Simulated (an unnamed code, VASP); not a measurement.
## Cross-check of Si7Ge3 (amorphous Si0.7Ge0.3) between VASP and the unnamed code

Wanted: the spread between two codes on one cell, functional and k mesh. Of the first pair: The structure shown is the start of the unnamed-code relaxation below; VASP solves that cell, so the two are compared at the walk's first step.

Main program and level: unnamed code; plane waves, with VASP 6.6.1 beside it; PBE.

### Step 1. The structure

The cell holds 120 atoms: 84 Si and 36 Ge. Its edges and angles: a = 13.770 Å, b = 13.770 Å, c = 13.770 Å, α = 90.0°, β = 90.0°, γ = 90.0°. As first built, before any earlier steps moved the atoms or strained the cell (in the runner's words): 120 atoms (84 Si, 36 Ge) placed at random at 3.16 g/cm^3, melted at 3500 K for 10 ps at fixed volume with the Tersoff potential (Tersoff, Phys. Rev. B 39, 5566 (1989)). Quenched from 3500 K to 700 K at 10 K/ps and fixed volume, held 5 ps, then minimised at fixed cell.

### Step 2. The unnamed code: relaxation, PBE

The unnamed code runs on its PAW soft_1 files.

The two programs are compared at the cell with which this relaxation starts, whose forces are those of its first step.

Input file input.yaml:

```yaml
crystal:
  lattice:
    - [13.7704, 0.0, 0.0]
    - [0.0, 13.7704, 0.0]
    - [0.0, 0.0, 13.7704]
  atoms:
    - { symbol: Si, position: [0.06636, 0.00199, 0.48134] }
    - { symbol: Si, position: [0.50147, 0.29499, 0.40504] }
    - { symbol: Si, position: [0.18583, 0.32862, 0.65646] }
    - { symbol: Si, position: [0.61646, 0.05023, 0.46969] }
    - { symbol: Si, position: [0.00052, 0.96703, 0.79019] }
    - { symbol: Si, position: [0.25753, 0.67364, 0.89681] }
    - { symbol: Si, position: [0.35666, 0.0121, 0.59822] }
    - { symbol: Si, position: [0.7806, 0.10504, 0.43218] }
    - { symbol: Si, position: [0.71588, 0.9556, 0.74856] }
    - { symbol: Si, position: [0.28443, 0.49905, 0.90623] }
    - { symbol: Si, position: [0.34637, 0.9634, 0.87607] }
    - { symbol: Si, position: [0.86504, 0.30946, 0.71627] }
    - { symbol: Si, position: [0.04184, 0.12992, 0.77644] }
    - { symbol: Si, position: [0.88191, 0.43306, 0.0068] }
    - { symbol: Si, position: [0.93167, 0.74415, 0.9627] }
    - { symbol: Si, position: [0.09137, 0.65307, 0.35936] }
    - { symbol: Si, position: [0.03601, 0.66798, 0.07623] }
    - { symbol: Si, position: [0.3348, 0.54864, 0.59044] }
    - { symbol: Si, position: [0.37454, 0.38586, 0.81148] }
    - { symbol: Si, position: [0.26124, 0.01471, 0.73968] }
    - { symbol: Si, position: [0.01035, 0.01822, 0.31883] }
    - { symbol: Si, position: [0.25236, 0.97704, 0.02203] }
    - { symbol: Si, position: [0.24482, 0.72259, 0.38554] }
    - { symbol: Si, position: [0.77171, 0.2605, 0.35857] }
    - { symbol: Si, position: [0.24671, 0.85433, 0.27537] }
    - { symbol: Si, position: [0.56897, 0.69912, 0.23545] }
    - { symbol: Si, position: [0.03366, 0.50128, 0.02638] }
    - { symbol: Si, position: [0.51631, 0.81795, 0.47276] }
    - { symbol: Si, position: [0.44438, 0.78323, 0.03771] }
    - { symbol: Si, position: [0.99559, 0.20097, 0.92464] }
[... 84 atom lines left out ...]
    - { symbol: Ge, position: [0.63716, 0.79496, 0.77511] }
    - { symbol: Ge, position: [0.64619, 0.39151, 0.36715] }
    - { symbol: Ge, position: [0.36168, 0.12767, 0.25654] }
    - { symbol: Ge, position: [0.93102, 0.52154, 0.51528] }
    - { symbol: Ge, position: [0.47033, 0.59585, 0.69261] }
    - { symbol: Ge, position: [0.21133, 0.1879, 0.76675] }
kpoints:
  mp_grid: { grid: [1, 1, 1] }
hamiltonian:
  xc: pbe
  pseudopotentials: { kind: paw, paw: { folder: soft_1 } }
scf:
  occupations: { method: gaussian, width: 0.05 }
output:
  forces: true
relax:
  f_tol: 0.05
  max_steps: 150
  cell: {}
```

On the command line:

```sh
> dft run input.yaml --threads 4 --pin off --max-ram 15872MiB --backend cpu --events-out ev --progress --plain --runs-dir out
```

Numbers of over 12 decimals in the logs are rounded to 6 here.

The program printed:

```text
Engine: dft, x86_64-unknown-linux-gnu
Pseudopotentials: kind: paw
Pseudopotential: Si, paw, valence charge 4, recommended cutoff 420 eV (normal), soft_1/Si.paw
Pseudopotential: Ge, paw, valence charge 14, recommended cutoff 420 eV (normal), soft_1/Ge.paw
Functional definition: PBE
  parameter kappa = 0.804
  parameter beta = 0.066725
  exchange = pbe_x(kappa = kappa, mu = beta*pi^2/3)
  correlation = pbe_c(beta = beta)
Crystal: 120 atoms, lattice volume = 2611.197 Å³
Basis set: ecut = 420 eV, 50883 PW (Γ), exchange–correlation on 192×192×192 points (8 copies of the dense FFT grid, shifted against one another)
Bands: 540, of which v1, the nominal top of the filled ones, is band 420 counted from 1 (419 counted from 0)
Symmetry: 1 space group operations
Space group: P1 (ITA 1), of the structure as read, at distance tolerance 1.4e-4 Å
k-points: 1
Non-local potential: Si, projectors of the file, l = 0: 2, l = 1: 2, l = 2: 1
Non-local potential: Ge, projectors of the file, l = 0: 2, l = 1: 2, l = 2: 3, l = 3: 1
PAW form: soft (Blöchl's): semilocal exchange-correlation on the pseudo side does not see the compensation charge
PAW one-centre angular grid: Si, 110 points (default); XC on 64 Gauss nodes
PAW one-centre angular grid: Ge, 590 points (default); XC on 64 Gauss nodes
Initial density: superposition of atomic densities (chi_scale 0.1, normalization cell, long waves kept (reshape's long-wave potential 0.22 eV rms))
Initial wavefunctions: pseudopotential atomic-orbital guess
Functional: x = pbe(κ = 0.804, μ = 0.219515), c = pbe(β = 0.066725)
SCF iter   1: F=—  HF=-208012.421039 eV  |F-HF|=—  |Δ(HF+E_count)|=         —  Δρ=3.95e-2  dr2=6.85e1  ethr=3.10e-3  ⟨swp⟩=6.0  Hψ=2276  notcnv=0  defer=68
preconditioner: auto → Resta (q_TF=auto, 2.258 Å⁻¹)  ε∞=5.3  [insulator: Δε(μ)=0.068 eV  Ē_g=7.710 eV  σ=0.050 eV  W_gap=0.66  n_scr=484 (ndim 8)  ℏωp=15.9 eV  f_vac=0.004  D(μ)=28.55/eV (n_scr^D=122)  ε∞_Penn≈5.3]
SCF iter   2: F=—  HF=-208003.719043 eV  |F-HF|=—  |Δ(HF+E_count)|=    8.70e0  Δρ=2.31e-2  dr2=1.76e1  ethr=3.10e-3  ⟨swp⟩=3.0  Hψ=634  notcnv=0  defer=107
SCF iter   3: F=—  HF=-208000.497465 eV  |F-HF|=—  |Δ(HF+E_count)|=    3.22e0  Δρ=3.88e-3  dr2=7.39e-1  ethr=2.10e-3  ⟨swp⟩=4.0  Hψ=566  notcnv=0  defer=107
SCF iter   4: F=—  HF=-208000.450905 eV  |F-HF|=—  |Δ(HF+E_count)|=   4.66e-2  Δρ=1.90e-3  dr2=1.72e-1  ethr=8.80e-5  ⟨swp⟩=3.0  Hψ=1056  notcnv=0  defer=107
SCF iter   5: F=—  HF=-208000.432244 eV  |F-HF|=—  |Δ(HF+E_count)|=   1.87e-2  Δρ=8.45e-4  dr2=3.75e-2  ethr=2.05e-5  ⟨swp⟩=2.0  Hψ=853  notcnv=0  defer=107
SCF iter   6: F=—  HF=-208000.463035 eV  |F-HF|=—  |Δ(HF+E_count)|=   3.08e-2  Δρ=2.66e-4  dr2=5.77e-3  ethr=4.47e-6  ⟨swp⟩=2.0  Hψ=854  notcnv=0  defer=107
SCF iter   7: F=—  HF=-208000.468305 eV  |F-HF|=—  |Δ(HF+E_count)|=   5.27e-3  Δρ=8.41e-5  dr2=5.82e-4  ethr=6.87e-7  ⟨swp⟩=2.0  Hψ=854  notcnv=0  defer=107
SCF iter   8: F=—  HF=-208000.469156 eV  |F-HF|=—  |Δ(HF+E_count)|=   8.51e-4  Δρ=3.09e-5  dr2=6.17e-5  ethr=6.93e-8  ⟨swp⟩=2.0  Hψ=854  notcnv=0  defer=107
SCF iter   9: F=—  HF=-208000.470131 eV  |F-HF|=—  |Δ(HF+E_count)|=   9.74e-4  Δρ=1.65e-5  dr2=1.29e-5  ethr=7.35e-9  ⟨swp⟩=2.0  Hψ=961  notcnv=0  defer=107
SCF iter  10: F=—  HF=-208000.470138 eV  |F-HF|=—  |Δ(HF+E_count)|=   7.59e-6  Δρ=6.56e-6  dr2=2.19e-6  ethr=1.53e-9  ⟨swp⟩=2.0  Hψ=854  notcnv=0  defer=107
SCF iter  11: F=—  HF=-208000.470140 eV  |F-HF|=—  |Δ(HF+E_count)|=   2.17e-6  Δρ=2.28e-6  dr2=3.23e-7  ethr=2.61e-10  ⟨swp⟩=2.0  Hψ=854  notcnv=0  defer=107
SCF iter  12: F=-208000.470141 eV  HF=-208000.470141 eV  |F-HF|=4.76e-8  |Δ(HF+E_count)|=   4.97e-7  Δρ=8.56e-7  dr2=4.64e-8  ethr=1.19e-11  ⟨swp⟩=4.0  Hψ=1547  notcnv=0
SCF 1 converged in 12 iterations: F = -208000.470141 eV  dr2 = 4.64e-8
  greatest PAW one-centre occupation: 0.998 electrons in one spin orbital (limit 2), on the Ge atom at site 91 (counted from 0), in its partial waves of l = 2
relax step   1: F+E_penalty+E_count = -208000.47014081 eV  Δ(F+E_penalty+E_count) = +0.000e0 eV  max|allowed force component| = 8.830e-1 eV/Å  Δτ_max = 0.0000 Å  P = -0.286 GPa  Ω = 2611.197 Å³  (12 SCF iters, dr2 threshold 1.00e-7 eV, accepted)
Crystal: 120 atoms, lattice volume = 2608.379 Å³
Basis set: ecut = 420 eV, 50965 PW (Γ), exchange–correlation on 192×192×192 points (8 copies of the dense FFT grid, shifted against one another)
Initial density: handed on by an earlier stage of this run
Initial wavefunctions: those handed on with the density
iter 1 solved again at ethr=1.20e-4 eV; its pass at ethr=3.10e-3 eV (dr2=1.00e0 eV) is discarded
SCF iter   1: F=—  HF=-208002.672327 eV  |F-HF|=—  |Δ(HF+E_count)|=         —  Δρ=7.37e-3  dr2=1.04e0  ethr=1.20e-4  ⟨swp⟩=7.0  Hψ=2657  notcnv=0
[...]
- { symbol: Si, position: [0.934250, 0.748572, 0.956936] }
    - { symbol: Si, position: [0.094005, 0.656244, 0.361525] }
    - { symbol: Si, position: [0.035853, 0.671456, 0.079340] }
    - { symbol: Si, position: [0.340016, 0.545923, 0.590310] }
    - { symbol: Si, position: [0.367575, 0.379701, 0.802675] }
    - { symbol: Si, position: [0.263343, 0.0086567, 0.733557] }
    - { symbol: Si, position: [0.005729, 0.011605, 0.322456] }
    - { symbol: Si, position: [0.252635, 0.981052, 0.021864] }
    - { symbol: Si, position: [0.252447, 0.720676, 0.379811] }
    - { symbol: Si, position: [0.764975, 0.261858, 0.361636] }
    - { symbol: Si, position: [0.253798, 0.852956, 0.266194] }
    - { symbol: Si, position: [0.570495, 0.704971, 0.234593] }
    - { symbol: Si, position: [0.033059, 0.508415, 0.031589] }
    - { symbol: Si, position: [0.527037, 0.802437, 0.480290] }
    - { symbol: Si, position: [0.450219, 0.785447, 0.031152] }
    - { symbol: Si, position: [0.979604, 0.189077, 0.922626] }
    - { symbol: Si, position: [0.869779, 0.314761, 0.893676] }
    - { symbol: Si, position: [0.326928, 0.979278, 0.347400] }
    - { symbol: Si, position: [0.952519, 0.917667, 0.944038] }
    - { symbol: Si, position: [0.988523, 0.134005, 0.082502] }
    - { symbol: Si, position: [0.275463, 0.243582, 0.020732] }
    - { symbol: Si, position: [0.770175, 0.544178, 0.927658] }
    - { symbol: Si, position: [0.525797, 0.073275, 0.035557] }
    - { symbol: Si, position: [0.151170, 0.706261, 0.772631] }
[...]
- { symbol: Si, position: [0.856613, 0.577248, 0.783075] }
    - { symbol: Si, position: [0.831492, 0.013511, 0.300576] }
    - { symbol: Si, position: [0.730706, 0.664158, 0.700887] }
    - { symbol: Si, position: [0.814236, 0.630665, 0.440633] }
    - { symbol: Si, position: [0.742719, 0.238139, 0.193855] }
    - { symbol: Si, position: [0.148848, 0.880190, 0.727871] }
    - { symbol: Si, position: [0.704656, 0.476219, 0.208343] }
    - { symbol: Si, position: [0.955703, 0.767771, 0.629933] }
    - { symbol: Ge, position: [0.527079, 0.653742, 0.394834] }
    - { symbol: Ge, position: [0.601705, 0.372666, 0.670216] }
    - { symbol: Ge, position: [0.288400, 0.483977, 0.314218] }
    - { symbol: Ge, position: [0.595691, 0.086622, 0.730055] }
    - { symbol: Ge, position: [0.678032, 0.833430, 0.956861] }
    - { symbol: Ge, position: [0.842334, 0.376211, 0.162408] }
    - { symbol: Ge, position: [0.442053, 0.348491, 0.154052] }
    - { symbol: Ge, position: [0.123003, 0.288372, 0.929888] }
    - { symbol: Ge, position: [0.313505, 0.569367, 0.153312] }
    - { symbol: Ge, position: [0.838377, 0.726554, 0.294699] }
    - { symbol: Ge, position: [0.479905, 0.630304, 0.110772] }
    - { symbol: Ge, position: [0.714044, 0.108539, 0.00630556] }
    - { symbol: Ge, position: [0.108982, 0.487594, 0.308307] }
    - { symbol: Ge, position: [0.629831, 0.435940, 0.933401] }
    - { symbol: Ge, position: [0.965389, 0.196902, 0.636059] }
    - { symbol: Ge, position: [0.198660, 0.210608, 0.420890] }
    - { symbol: Ge, position: [0.731334, 0.647124, 0.182149] }
    - { symbol: Ge, position: [0.693641, 0.237832, 0.748904] }
    - { symbol: Ge, position: [0.295440, 0.825562, 0.103473] }
    - { symbol: Ge, position: [0.337599, 0.307614, 0.322163] }
    - { symbol: Ge, position: [0.876529, 0.940515, 0.666129] }
    - { symbol: Ge, position: [0.781422, 0.974351, 0.906863] }
    - { symbol: Ge, position: [0.061798, 0.181287, 0.300929] }
    - { symbol: Ge, position: [0.073049, 0.980450, 0.059776] }
[...]
- { symbol: Ge, position: [0.689340, 0.878108, 0.504523] }
    - { symbol: Ge, position: [0.566666, 0.469843, 0.095718] }
    - { symbol: Ge, position: [0.638942, 0.798100, 0.779709] }
    - { symbol: Ge, position: [0.652761, 0.404173, 0.365838] }
    - { symbol: Ge, position: [0.367089, 0.128582, 0.263961] }
    - { symbol: Ge, position: [0.927213, 0.515254, 0.513383] }
    - { symbol: Ge, position: [0.476220, 0.596757, 0.691465] }
    - { symbol: Ge, position: [0.206349, 0.177005, 0.763192] }
```

The job ended after 3.8 min (4 threads of Intel Xeon Platinum 8488C (Sapphire Rapids), shared host; peak memory 3.8 GiB).

### Step 3. VASP: single point, PBE, start cell, pair 1

The same cell, functional, mesh and smearing now go to VASP, with its own data sets.

Lines of VASP's logs that name or quote its potential files are left out.

Input file INCAR:

```
SYSTEM = Si7Ge3
PREC = Accurate
ENCUT = 410
EDIFF = 1E-06
NELM = 120
ISMEAR = 0
SIGMA = 0.05
LREAL = Auto
ALGO = Normal
GGA = PE
NBANDS = 512
LORBIT = 11
LWAVE = .FALSE.
LCHARG = .FALSE.
ISIF = 2
LASPH = .TRUE.
GGA_COMPAT = .FALSE.
EFERMI = MIDGAP
NCORE = 4
```

Input file POSCAR:

```
Si7Ge3
1.0
   13.7704000000      0.0000000000      0.0000000000
    0.0000000000     13.7704000000      0.0000000000
    0.0000000000      0.0000000000     13.7704000000
Si Ge
84 36
Direct
    0.0663597281      0.0019897752      0.4813367803
    0.5014669145      0.2949877999      0.4050427003
    0.1858333817      0.3286179051      0.6564587812
    0.6164599431      0.0502309301      0.4696886074
    0.0005228606      0.9670307326      0.7901876489
    0.2575306454      0.6736405624      0.8968076454
    0.3566635682      0.0120984140      0.5982179167
    0.7806018707      0.1050368907      0.4321806193
    0.7158833440      0.9556004183      0.7485621333
    0.2844289200      0.4990486841      0.9062336606
    0.3463733806      0.9633997560      0.8760675071
    0.8650366002      0.3094608726      0.7162682275
    0.0418433742      0.1299163423      0.7764407715
    0.8819133794      0.4330593156      0.0067971882
    0.9316722826      0.7441468657      0.9627026085
    0.0913698948      0.6530674490      0.3593577529
    0.0360120258      0.6679835008      0.0762287225
    0.3347978272      0.5486405624      0.5904403648
    0.3745424969      0.3858566200      0.8114796956
    0.2612415035      0.0147127171      0.7396807645
    0.0103482833      0.0182202405      0.3188287922
    0.2523601348      0.9770377041      0.0220327659
    0.2448222274      0.7225933887      0.3855370941
    0.7717132400      0.2605007843      0.3585734619
    0.2467103352      0.8543324813      0.2753732644
    0.5689667693      0.6991227561      0.2354470458
    0.0336591530      0.5012781038      0.0263826759
    0.5163103468      0.8179500959      0.4727604136
    0.4443807006      0.7832306977      0.0377113228
    0.9955919944      0.2009672922      0.9246427119
[... 84 atom lines left out ...]
    0.6371565096      0.7949587521      0.7751118341
    0.6461903794      0.3915064196      0.3671498286
    0.3616815779      0.1276723988      0.2565430198
    0.9310187068      0.5215389531      0.5152791495
    0.4703276593      0.5958505200      0.6926087841
    0.2113300993      0.1879030384      0.7667533260
```

Input file KPOINTS:

```
Automatic mesh
0
Gamma
1 1 1
0 0 0
```

Potentials, in the order of the species: Si and Ge_d (PBE family, release 64).

On the command line:

```sh
> mpirun -np 16 vasp_gam
```

The program printed:

```text
[banner, memory and clock lines left out]
running   16 mpi-ranks, on    1 nodes
[...]
LDA part: xc-table for (Slater+PW92), standard interpolation
 POSCAR, INCAR and KPOINTS ok, starting setup
[...]
entering main loop
       N       E                     dE             d eps       ncg     rms          rms(c)
DAV:   1     0.151711090807E+05    0.15171E+05   -0.26625E+05  1176   0.294E+03
DAV:   2     0.277920321744E+04   -0.12392E+05   -0.12022E+05  1024   0.768E+02
DAV:   3    -0.156103934024E+03   -0.29353E+04   -0.27587E+04  1176   0.242E+02
DAV:   4    -0.577273132653E+03   -0.42117E+03   -0.40254E+03  1272   0.939E+01
[...]
DAV:  17    -0.590996516015E+03   -0.88735E-05   -0.33109E-05  1176   0.198E-02    0.343E-03
DAV:  18    -0.590996517918E+03   -0.19027E-05   -0.88126E-06   976   0.963E-03    0.182E-03
DAV:  19    -0.590996518509E+03   -0.59078E-06   -0.22378E-06   880   0.564E-03
   1 F= -.59099652E+03 E0= -.59097805E+03  d E =-.369460E-01
```

(Part 1 of 2 ends here.)

[Lines on the potential files, build, host, timing and source positions are cut from VASP's logs without a mark.]

[Logs are printed without paths, hosts, clocks, repeated set-up lines and the standing remarks that a program may print on its own settings, such as how far it seeks lower states.]

[Hosts, paths, dates, database ids (printed as entryN), source tags and the programs' standing remarks are cut or masked in the printed files.]

[VASP runs that did not converge can be left out without a line of their own.]
